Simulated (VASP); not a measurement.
# Li3Pb (I4/mmm) in VASP: equation of state, part 2 of 2

VASP 6.6.1. The steps go on from the part before.

## (6) Equation of state, PBE, 18.98 Å³/atom (volume scaled by 1.04)

File INCAR:

```
PREC = Accurate ; ENCUT = 520
EDIFF = 1E-7 ; ISMEAR = -1
SIGMA = 0.05 ; LREAL = F
LASPH = T ; NELM = 60
ALGO = Normal ; ISIF = 2
LWAVE = F ; LCHARG = F
GGA = PE ; NBANDS = 20
```

File KPOINTS:

```
regular mesh
0
Gamma
  8 8 8
```

File POSCAR:

```
Li3Pb
1.0
   -2.3664797118      2.3664797118      3.3883010814
    2.3664797118     -2.3664797118      3.3883010814
    2.3664797118      2.3664797118     -3.3883010814
Pb Li
1 3
Direct
    0.0000000000      0.0000000000      0.0000000000
    0.5000000000      0.5000000000      0.0000000000
    0.2500000000      0.7500000000      0.5000000000
    0.7500000000      0.2500000000      0.5000000000
```

Potentials or basis: VASP PAW PBE potentials, release 64 (Pb_d, Li_sv).

The run is started by

```bash
$ cat potpaw_PBE.64/Pb_d/POTCAR potpaw_PBE.64/Li_sv/POTCAR > POTCAR
$ mpirun -np 1 vasp_std > vasp.out
```

OUTCAR:

```text
PREC = Accurate
   ENCUT = 520
   EDIFF = 1E-7
   ISMEAR = -1
   LREAL = F
   LASPH = T
   NELM = 60
   ISIF = 2
   GGA = PE

 Found     59 irreducible k-points:

 Following reciprocal coordinates:
            Coordinates               Weight
  0.000000  0.000000  0.000000      1.000000
  0.125000  0.000000 -0.000000      8.000000
  0.250000  0.000000 -0.000000      8.000000
  0.375000  0.000000 -0.000000      8.000000
  0.500000  0.000000 -0.000000      4.000000
  0.125000  0.125000 -0.000000      8.000000
   k-points           NKPTS =     59   k-points in BZ     NKDIM =     59   number of bands    NBANDS=     20
   number of dos      NEDOS =    301   number of ions     NIONS =      4
   total plane-waves  NPLWV =  46656
   dimension x,y,z NGX =    36 NGY =   36 NGZ =   36
   dimension x,y,z NGXF=    72 NGYF=   72 NGZF=   72
   ions per type =               1   3
   NGX,Y,Z   is equivalent  to a cutoff of  12.57, 12.57, 12.57 a.u.
   NGXF,Y,Z  is equivalent  to a cutoff of  25.13, 25.13, 25.13 a.u.
 SYSTEM =  unknown system
   PREC   = accura    normal or accurate (medium, high low for compatibility)
   ISTART =      0    job   : 0-new  1-cont  2-samecut
   ICHARG =      2    charge: 1-file 2-atom 10-const
   ISPIN  =      1    spin polarized calculation?
   LNONCOLLINEAR =      F non collinear calculations
   LSORBIT =      F    spin-orbit coupling
   LASPH  =      T    aspherical Exc in radial PAW
   ENCUT  =  520.0 eV  38.22 Ry    6.18 a.u.   8.86  8.86  8.86*2*pi/ulx,y,z
   NELM   =     60;   NELMIN=  2; NELMDL= -5     # of ELM steps
   EDIFF  = 0.1E-06   stopping-criterion for ELM
   LREAL  =      F    real-space projection
   EDIFFG = 0.1E-05   stopping-criterion for IOM
   NSW    =      0    number of steps for IOM
   IBRION =     -1    ionic relax: 0-MD 1-quasi-New 2-CG
   NFREE  =      0    steps in history (QN), initial steepest desc. (CG)
   ISIF   =      2    stress and relaxation
   ISYM   =      2    0-nonsym 1-usesym 2-fastsym
   POTIM  = 0.5000    time-step for ionic-motion
   TEBEG  =    0.0;   TEEND  =   0.0 temperature during run
   PSTRESS=    0.0 pullay stress
   NELECT =      23.0000    total number of electrons
   NUPDOWN=      -1.0000    fix difference up-down
   EMIN   =  10.00;   EMAX   =-10.00  energy-range for DOS
   EFERMI =   0.00;   METHOD = LEGACY
   ISMEAR =    -1;   SIGMA  =   0.05  broadening in eV -4-tet -1-fermi 0-gaus
   EFERMI_NEDOS =   21; number of points for ismear=-14 and -15
   IALGO  =     38    algorithm
   IMIX   =      4    mixing-type and parameters
     AMIX     =   0.40;   BMIX     =  1.00
     AMIX_MAG =   1.60;   BMIX_MAG =  1.00
  volume/ion in A,a.u.               =      18.98       128.05
  Fermi-wavevector in a.u.,A,eV,Ry     =   1.099600  2.077944 16.451093  1.209121
  Thomas-Fermi vector in A             =   2.235998
   LORBIT       =      0    0 simple, 1 ext, 2 COOP (PROOUT), +10 PAW based schemes
   GGA     = PE    functional components
   LHFCALC =     F    Hartree Fock is set to
   AEXX    =    0.0000 exact exchange contribution
   IVDW    =     0    specifies the selected vdW correction
   LEPSILON=     F    determine dielectric tensor
   LRPA    =     F    only Hartree local field effects (RPA)
 non-spin polarized calculation
  energy-cutoff  :      520.00
  volume of cell :       75.90
 maximum number of plane-waves:      2085
   NGX = 17   NGY = 17   NGZ = 17

 number of electron      23.0000029 magnetization

 Free energy of the ion-electron system (eV)
  ---------------------------------------------------
  ext. energy  EPLUGINS =         0.00000000
  ---------------------------------------------------
  free energy    TOTEN  =       -10.59395101 eV

  energy without entropy =      -10.58113041  energy(sigma->0) =      -10.58754071

 E-fermi :   3.5194     XC(G=0):  -8.6937

 val. band max:        3.4933816884   @ k =   0.5000   0.1250   0.0000
 cond. band min:       3.5205287934   @ k =   0.1250   0.1250  -0.0000
 fundamental gap:      0.0271471050
 Fermi energy:         3.5194248063

 k-point     1 :       0.0000    0.0000    0.0000
  band No.  band energies     occupation
      1     -43.0387      2.00000
      2     -42.5553      2.00000
      3     -42.5493      2.00000
      4     -12.7509      2.00000
      5     -12.7497      2.00000
      6     -12.7497      2.00000
[... 12 lines left out ...]
     19       8.5481      0.00000
     20      11.3129      0.00000

 k-point     2 :       0.1250    0.0000   -0.0000
  band No.  band energies     occupation
      1     -43.0385      2.00000
      2     -42.5551      2.00000
      3     -42.5494      2.00000
      4     -12.7492      2.00000
      5     -12.7482      2.00000
      6     -12.7480      2.00000
[... 84 lines left out ...]
 k-point     6 :       0.1250    0.1250   -0.0000
  band No.  band energies     occupation
      1     -43.0385      2.00000
      2     -42.5548      2.00000
      3     -42.5498      2.00000
      4     -12.7475      2.00000
      5     -12.7464      2.00000
      6     -12.7446      2.00000
[... 12 lines left out ...]
     19       9.5485      0.00000
     20      12.3778      0.00000

 [... further k-points ...]
[... 5 lines left out ...]
  --------------------------------------------------------------------------------------
  -------------------------------------------------------------------------------------
  Total       -0.1548332     -0.1548332     -0.2183184      0.0000000     -0.0000000      0.0000000
  in kB       -3.2683384     -3.2683384     -4.6084337      0.0000000     -0.0000000      0.0000000
  external PRESSURE =      -3.7150369 kB  Pullay stress =       0.0000000 kB

 VOLUME and BASIS-vectors are now :
 -----------------------------------------------------------------------------
  energy-cutoff  :      520.00
  volume of cell :       75.90
      direct lattice vectors                 reciprocal lattice vectors
    -2.366479712  2.366479712  3.388301081     0.000000000  0.211284296  0.147566579
     2.366479712 -2.366479712  3.388301081     0.211284296  0.000000000  0.147566579
     2.366479712  2.366479712 -3.388301081     0.211284296  0.211284296  0.000000000

 POSITION                                       TOTAL-FORCE (eV/Angst)
 -----------------------------------------------------------------------------------
      0.00000      0.00000      0.00000        -0.000000      0.000000      0.000000
      0.00000      0.00000      3.38830        -0.000000      0.000000      0.000000
      2.36648      0.00000      1.69415         0.000000     -0.000000     -0.000000
      0.00000      2.36648      1.69415        -0.000000     -0.000000     -0.000000
 -----------------------------------------------------------------------------------
    total drift:                                0.000000      0.000000      0.000000

  FREE ENERGIE OF THE ION-ELECTRON SYSTEM (eV)
  ---------------------------------------------------
  free  energy   TOTEN  =       -10.5939510067 eV

  energy  without entropy=      -10.5811304150  energy(sigma->0) =      -10.58754071
```

stdout:

```text
POSCAR found type information on POSCAR PbLi
 POSCAR found :  2 types and       4 ions
 scaLAPACK will be used
 LDA part: xc-table for (Slater+PW92), standard interpolation
 POSCAR, INCAR and KPOINTS ok, starting setup
 FFT: planning ... GRIDC
 FFT: planning ... GRID_SOFT
 FFT: planning ... GRID
 WAVECAR not read
 entering main loop
```

Run time: 69 s. Hardware: 1 thread of Intel Xeon Platinum 8488C (Sapphire Rapids), shared host; peak memory 0.24 GiB.

Results:

```
Free energy            : -10.5940 eV
Band gap on the k mesh : none (metal or under the smearing width)
```

Caveat: the cutoff is under 1.25 times the usual one of these potentials, so pressure, stress and relaxed cells hold a basis-set (Pulay) error.

## (7) Equation of state, PBE, 19.34 Å³/atom (volume scaled by 1.06)

File INCAR:

```
SYSTEM = Li3Pb
PREC = Accurate
ENCUT = 520
EDIFF = 1E-7
ISMEAR = -1
SIGMA = 0.05
LREAL = .False.
LASPH = .True.
NELM = 80
ALGO = Normal
ISIF = 2
LWAVE = .False.
LCHARG = .False.
GGA = PE
NBANDS = 20
```

File KPOINTS:

```
Automatic mesh
0
Gamma
  8 8 8
  0 0 0
```

File POSCAR:

```
Li3Pb
1.0
   -2.3815532374      2.3815532374      3.4098831989
    2.3815532374     -2.3815532374      3.4098831989
    2.3815532374      2.3815532374     -3.4098831989
Pb Li
1 3
Direct
    0.0000000000      0.0000000000      0.0000000000
    0.5000000000      0.5000000000      0.0000000000
    0.2500000000      0.7500000000      0.5000000000
    0.7500000000      0.2500000000      0.5000000000
```

The run is started by

```bash
$ cat potpaw_PBE.64/Pb_d/POTCAR potpaw_PBE.64/Li_sv/POTCAR > POTCAR
$ mpirun -np 1 vasp_std > vasp.out
```

Run time: 71 s. Hardware: 1 thread of Intel Xeon Platinum 8488C (Sapphire Rapids), shared host; peak memory 0.25 GiB.

Results (log left out):

| Item | Value |
| --- | --- |
| Free energy | -10.5896 eV |
| Band gap on the k mesh | none (metal or under the smearing width) |

Caveat: the cutoff is under 1.25 times the usual one of these potentials, so pressure, stress and relaxed cells hold a basis-set (Pulay) error.

## (8) Equation of state, PBE

This step only gathers the single runs of the series.

Results:

```
Equilibrium volume                        : 18.78 Å³/atom
Bulk modulus at fixed shape and positions : 25 GPa
Pressure derivative of the bulk modulus   : 3.9
```

Energy against volume, from the lowest point:
```tsv
volume (Å³/atom)	energy (meV/atom)
17.151	12.94
17.516	7.49
17.881	3.61
18.245	1.15
18.610	0.00
18.975	0.02
19.340	1.11
```

Caveat: the cutoff is under 1.25 times the usual one of these potentials, so pressure, stress and relaxed cells hold a basis-set (Pulay) error; the cell was scaled at fixed shape and fractional positions, which overstates the stiffness of a crystal with free parameters, most of all of layers and chains.
